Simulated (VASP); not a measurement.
# GaCu3 (I4mm) in VASP: single point with PBEsol

Aim: the single point of GaCu3 with PBEsol.

Everything below comes from runs of VASP 6.6.1. Logs are shortened: lines on timing, memory, paths and dates and some standing lists are left out, and cuts for length are marked.

**1. The cell of the first run**

It takes space group I4mm (No. 107, tetragonal). The conventional cell has a = 3.790 Å, b = 3.790 Å, c = 7.786 Å, α = 90.00°, β = 90.00°, γ = 90.00°. Within 3.4 Å of Ga (site symmetry 4mm) lie 12 Cu at 2.61 to 2.83 Å. Within 3.4 Å of Cu (site symmetry 2mm) lie 4 Ga at 2.61 to 2.83 Å and 8 Cu at 2.68 to 2.72 Å. Within 3.5 Å of Cu (site symmetry 4mm) lie 4 Ga at 2.68 Å and 8 Cu at 2.71 to 2.72 Å.

**2. Single point, PBEsol (strained and its atoms moved)**

File INCAR:

```
  PREC = Accurate
  ENCUT = 520
  EDIFF = 1E-7
  ISMEAR = 0
  SIGMA = 0.1
  LREAL = F
  LASPH = T
  NELM = 80
  ALGO = Fast
  ISIF = 2
  LWAVE = F
  LCHARG = F
  GGA = PS
  NBANDS = 31
```

File KPOINTS:

```
Automatic mesh
0
Gamma
  16 16 16
```

File POSCAR:

```
GaCu3
1.0
   -1.8951694745      1.8951694745      3.8931296307
    1.8951694745     -1.8951694745      3.8931296307
    1.8951694745      1.8951694745     -3.8931296307
Ga Cu
1 3
Direct
    0.0141100069      0.0141100069      0.0000000000
    0.7450027588      0.2450027588      0.5000000000
    0.2450027588      0.7450027588      0.5000000000
    0.4958844754      0.4958844754      0.0000000000
```

Potentials or basis: VASP PAW PBE potentials, release 64 (Ga_d, Cu).

Run with:

```
$ cat potpaw_PBE.64/Ga_d/POTCAR potpaw_PBE.64/Cu/POTCAR > POTCAR
$ mpirun -np 1 vasp_std > vasp.out
```

OUTCAR:

```text
PREC = Accurate
   ENCUT = 520
   EDIFF = 1E-7
   ISMEAR = 0
   LREAL = F
   LASPH = T
   NELM = 80
   ISIF = 2
   GGA = PS

 ion  position               nearest neighbor table
   1  0.014  0.014  0.000-   2 2.61   3 2.61   2 2.61   3 2.61   4 2.68   4 2.68   4 2.68   4 2.68
                             3 2.83   2 2.83   3 2.83   2 2.83
   2  0.745  0.245  0.500-   1 2.61   1 2.61   3 2.68   3 2.68   3 2.68   3 2.68   4 2.71   4 2.71
                             4 2.72   4 2.72   1 2.83   1 2.83
   3  0.245  0.745  0.500-   1 2.61   1 2.61   2 2.68   2 2.68   2 2.68   2 2.68   4 2.71   4 2.71
                             4 2.72   4 2.72   1 2.83   1 2.83
   4  0.496  0.496  0.000-   1 2.68   1 2.68   1 2.68   1 2.68   2 2.71   3 2.71   2 2.71   3 2.71
                             3 2.72   2 2.72   3 2.72   2 2.72

  LATTYP: Found a body centered tetragonal cell.
 ALAT       =     3.7903389490
 C/A-ratio  =     2.0542382531

  Lattice vectors:

 A1 = (  -1.8951694745,   1.8951694745,   3.8931296307)
 A2 = (   1.8951694745,  -1.8951694745,   3.8931296307)
 A3 = (   1.8951694745,   1.8951694745,  -3.8931296307)

Analysis of symmetry for initial positions (statically):
=====================================================================
 Subroutine PRICEL returns:
 Original cell was already a primitive cell.

 Routine SETGRP: Setting up the symmetry group for a
 body centered tetragonal supercell.

 Subroutine GETGRP returns: Found  8 space group operations
 (whereof  8 operations were pure point group operations)
 out of a pool of 16 trial point group operations.

The static configuration has the point symmetry C_4v.

Analysis of symmetry for dynamics (positions and initial velocities):
=====================================================================
 Subroutine PRICEL returns:
 Original cell was already a primitive cell.

 Routine SETGRP: Setting up the symmetry group for a
 body centered tetragonal supercell.

 Subroutine GETGRP returns: Found  8 space group operations
 (whereof  8 operations were pure point group operations)
 out of a pool of 16 trial point group operations.

The dynamic configuration has the point symmetry C_4v.

 Subroutine INISYM returns: Found  8 space group operations
 (whereof  8 operations are pure point group operations),
 and found     1 'primitive' translations

----------------------------------------------------------------------------------------

                                     Primitive cell

  volume of cell :      55.9313

  direct lattice vectors                    reciprocal lattice vectors
    -1.895169475  1.895169475  3.893129631     0.000000000  0.263828648  0.128431377
     1.895169475 -1.895169475  3.893129631     0.263828648  0.000000000  0.128431377
     1.895169475  1.895169475 -3.893129631     0.263828648  0.263828648  0.000000000

  length of vectors
     4.726499021  4.726499021  4.726499021     0.293428312  0.293428312  0.373110052

  position of ions in fractional coordinates (direct lattice)
     0.014110007  0.014110007  0.000000000
     0.745002759  0.245002759  0.500000000
     0.245002759  0.745002759  0.500000000
     0.495884475  0.495884475  0.000000000

  ion indices of the primitive-cell ions
   primitive index   ion index
                 1           1
                 2           2
                 3           3
                 4           4

----------------------------------------------------------------------------------------

 KPOINTS: Automatic mesh

Automatic generation of k-mesh.
 Grid dimensions read from file:
 generate k-points for:   16   16   16

 Generating k-lattice:

  Cartesian coordinates                     Fractional coordinates (reciprocal lattice)
     0.000000000  0.016489290  0.008026961     0.062500000  0.000000000  0.000000000
     0.016489290  0.000000000  0.008026961     0.000000000  0.062500000  0.000000000
     0.016489290  0.016489290  0.000000000     0.000000000  0.000000000  0.062500000

  Length of vectors
     0.018339269  0.018339269  0.023319378

  Shift w.r.t. Gamma in fractional coordinates (k-lattice)
     0.000000000  0.000000000  0.000000000

 Subroutine IBZKPT returns following result:
 ===========================================

 Found    349 irreducible k-points:

 Following reciprocal coordinates:
            Coordinates               Weight
  0.000000  0.000000  0.000000      1.000000
  0.062500  0.000000  0.000000      8.000000
  0.125000  0.000000  0.000000      8.000000
  0.187500  0.000000 -0.000000      8.000000
  0.250000  0.000000  0.000000      8.000000
  0.312500  0.000000  0.000000      8.000000
[... 16 lines left out ...]
 -0.125000  0.062500  0.000000     16.000000
 -0.062500  0.062500  0.000000      4.000000
 [... further k-points ...]
   k-points           NKPTS =    349   k-points in BZ     NKDIM =    349   number of bands    NBANDS=     31
   number of dos      NEDOS =    301   number of ions     NIONS =      4
   total plane-waves  NPLWV =  46656
   dimension x,y,z NGX =    36 NGY =   36 NGZ =   36
   dimension x,y,z NGXF=    72 NGYF=   72 NGZF=   72
   ions per type =               1   3
   NGX,Y,Z   is equivalent  to a cutoff of  12.66, 12.66, 12.66 a.u.
   NGXF,Y,Z  is equivalent  to a cutoff of  25.32, 25.32, 25.32 a.u.
 SYSTEM =  unknown system
   PREC   = accura    normal or accurate (medium, high low for compatibility)
   ISTART =      0    job   : 0-new  1-cont  2-samecut
   ICHARG =      2    charge: 1-file 2-atom 10-const
   ISPIN  =      1    spin polarized calculation?
   LNONCOLLINEAR =      F non collinear calculations
   LSORBIT =      F    spin-orbit coupling
   LASPH  =      T    aspherical Exc in radial PAW
   ENCUT  =  520.0 eV  38.22 Ry    6.18 a.u.   8.79  8.79  8.79*2*pi/ulx,y,z
   NELM   =     80;   NELMIN=  2; NELMDL= -5     # of ELM steps
   EDIFF  = 0.1E-06   stopping-criterion for ELM
   LREAL  =      F    real-space projection
   EDIFFG = 0.1E-05   stopping-criterion for IOM
   NSW    =      0    number of steps for IOM
   IBRION =     -1    ionic relax: 0-MD 1-quasi-New 2-CG
   NFREE  =      0    steps in history (QN), initial steepest desc. (CG)
   ISIF   =      2    stress and relaxation
   ISYM   =      2    0-nonsym 1-usesym 2-fastsym
   POTIM  = 0.5000    time-step for ionic-motion
   TEBEG  =    0.0;   TEEND  =   0.0 temperature during run
   PSTRESS=    0.0 pullay stress
   NELECT =      46.0000    total number of electrons
   NUPDOWN=      -1.0000    fix difference up-down
   EMIN   =  10.00;   EMAX   =-10.00  energy-range for DOS
   EFERMI =   0.00;   METHOD = LEGACY
   ISMEAR =     0;   SIGMA  =   0.10  broadening in eV -4-tet -1-fermi 0-gaus
   EFERMI_NEDOS =   21; number of points for ismear=-14 and -15
   IALGO  =     68    algorithm
   IMIX   =      4    mixing-type and parameters
     AMIX     =   0.40;   BMIX     =  1.00
     AMIX_MAG =   1.60;   BMIX_MAG =  1.00
  volume/ion in A,a.u.               =      13.98        94.36
  Fermi-wavevector in a.u.,A,eV,Ry     =   1.533825  2.898509 32.009323  2.352619
  Thomas-Fermi vector in A             =   2.640838
   LORBIT       =      0    0 simple, 1 ext, 2 COOP (PROOUT), +10 PAW based schemes
   GGA     = PS    functional components
   LHFCALC =     F    Hartree Fock is set to
   AEXX    =    0.0000 exact exchange contribution
   IVDW    =     0    specifies the selected vdW correction
   LEPSILON=     F    determine dielectric tensor
   LRPA    =     F    only Hartree local field effects (RPA)
 non-spin polarized calculation
 RMM-DIIS sequential band-by-band and
 Gauss-broadening in eV      SIGMA  =   0.10
  energy-cutoff  :      520.00
  volume of cell :       55.93
 maximum number of plane-waves:      1520
   NGX = 17   NGY = 17   NGZ = 17

 number of electron      46.0000000 magnetization

 Free energy of the ion-electron system (eV)
  ---------------------------------------------------
  ext. energy  EPLUGINS =         0.00000000
  ---------------------------------------------------
  free energy    TOTEN  =       -16.28665229 eV

  energy without entropy =      -16.27969122  energy(sigma->0) =      -16.28317175

 E-fermi :   6.4290     XC(G=0): -12.1677

 val. band max:        6.4273956428   @ k =   0.5000   0.5000   0.5000
 cond. band min:       6.4298951378   @ k =   0.1250   0.0625   0.0625
 fundamental gap:      0.0024994950
 Fermi energy:         6.4289627777

 k-point     1 :       0.0000    0.0000    0.0000
  band No.  band energies     occupation
      1      -8.3482      2.00000
      2      -8.3285      2.00000
      3      -8.3252      2.00000
      4      -8.3233      2.00000
      5      -8.3233      2.00000
      6      -3.6151      2.00000
[... 23 lines left out ...]
     30      12.7854      0.00000
     31      13.2067      0.00000

 k-point     2 :       0.0625    0.0000    0.0000
  band No.  band energies     occupation
      1      -8.3471      2.00000
      2      -8.3277      2.00000
      3      -8.3254      2.00000
      4      -8.3239      2.00000
      5      -8.3232      2.00000
      6      -3.5645      2.00000
[... 23 lines left out ...]
     30      13.0241      0.00000
     31      13.7510      0.00000

 k-point     3 :       0.1250    0.0000    0.0000
  band No.  band energies     occupation
      1      -8.3440      2.00000
      2      -8.3262      2.00000
      3      -8.3259      2.00000
      4      -8.3247      2.00000
      5      -8.3228      2.00000
      6      -3.4133      2.00000
[... 23 lines left out ...]
     30      13.3928      0.00000
     31      15.0746      0.00000

 k-point     4 :       0.1875    0.0000   -0.0000
  band No.  band energies     occupation
      1      -8.3404      2.00000
      2      -8.3285      2.00000
      3      -8.3266      2.00000
      4      -8.3222      2.00000
      5      -8.3205      2.00000
      6      -3.1635      2.00000
[... 635 lines left out ...]
     30      14.2055      0.00000
     31      14.6911      0.00000

 k-point    23 :      -0.1250    0.0625    0.0000
  band No.  band energies     occupation
      1      -8.3424      2.00000
      2      -8.3266      2.00000
      3      -8.3258      2.00000
      4      -8.3246      2.00000
      5      -8.3232      2.00000
      6      -3.4007      2.00000
[... 23 lines left out ...]
     30      13.8257      0.00000
     31      15.0314      0.00000

 k-point    24 :      -0.0625    0.0625    0.0000
  band No.  band energies     occupation
      1      -8.3457      2.00000
      2      -8.3271      2.00000
      3      -8.3256      2.00000
      4      -8.3242      2.00000
      5      -8.3234      2.00000
      6      -3.5329      2.00000
[... 23 lines left out ...]
     30      13.5217      0.00000
     31      13.8533      0.00000

 [... further k-points ...]

------------------------ aborting loop because EDIFF is reached ----------------------------------------

  FORCE on cell =-STRESS in cart. coord.  units (eV):
  Direction    XX          YY          ZZ          XY          YZ          ZX
  --------------------------------------------------------------------------------------
  -------------------------------------------------------------------------------------
  Total       -5.0939042     -5.0939042     -5.1276677      0.0000000      0.0000000      0.0000000
  in kB     -145.9171689   -145.9171689   -146.8843396      0.0000000      0.0000000      0.0000000
  external PRESSURE =    -146.2395591 kB  Pullay stress =       0.0000000 kB

 VOLUME and BASIS-vectors are now :
 -----------------------------------------------------------------------------
  energy-cutoff  :      520.00
  volume of cell :       55.93
      direct lattice vectors                 reciprocal lattice vectors
    -1.895169475  1.895169475  3.893129631     0.000000000  0.263828648  0.128431377
     1.895169475 -1.895169475  3.893129631     0.263828648  0.000000000  0.128431377
     1.895169475  1.895169475 -3.893129631     0.263828648  0.263828648  0.000000000

 POSITION                                       TOTAL-FORCE (eV/Angst)
 -----------------------------------------------------------------------------------
      0.00000      0.00000      0.10986        -0.000000     -0.000000     -0.412831
      0.00000      1.89517      1.90765         0.000000      0.000000      0.224254
      1.89517      0.00000      1.90765        -0.000000     -0.000000      0.224254
      0.00000      0.00000      3.86109         0.000000      0.000000     -0.035678
 -----------------------------------------------------------------------------------
    total drift:                               -0.000005     -0.000005     -0.001287

  FREE ENERGIE OF THE ION-ELECTRON SYSTEM (eV)
  ---------------------------------------------------
  free  energy   TOTEN  =       -16.2866522944 eV

  energy  without entropy=      -16.2796912152  energy(sigma->0) =      -16.28317175
```

Wall time 15 min (1 thread of Intel Xeon Platinum 8259CL at 2.50GHz (Skylake/Cascade Lake), shared host); peak memory 0.61 GiB.

What came out:

- Free energy: -16.2867 eV
- Pressure: -14.6 GPa
- Largest force: 0.413 eV/Å
- Band gap on the k mesh: zero (bands 23 and 24 overlap by 4.10 eV)

Forces in eV/Å, atoms in the order of the input:
```
Ga   0.000  0.000 -0.413
Cu   0.000  0.000  0.224
Cu   0.000  0.000  0.224
Cu   0.000  0.000 -0.036
```

Levels at points of the mesh, in eV from the Fermi level:
```tsv
k point	band 21	band 22	band 23	band 24	band 25	band 26
(0.00, 0.00, 0.00)	-1.77	-0.39	2.68	3.12	3.12	4.46
(0.50, 0.00, 0.00)	-2.07	-1.91	-0.11	0.63	4.17	5.22
(0.50, 0.50, 0.00)	-2.11	-1.98	-1.68	-1.07	0.58	1.77
(0.50, 0.50, 0.50)	-2.01	-1.77	0.00	0.00	3.59	4.73
```

Caveat: the cell differs from its parent crystal (strained and its atoms moved); the cell stands under tension; the PAW data sets were made with another functional, which shifts forces and pressure a little.
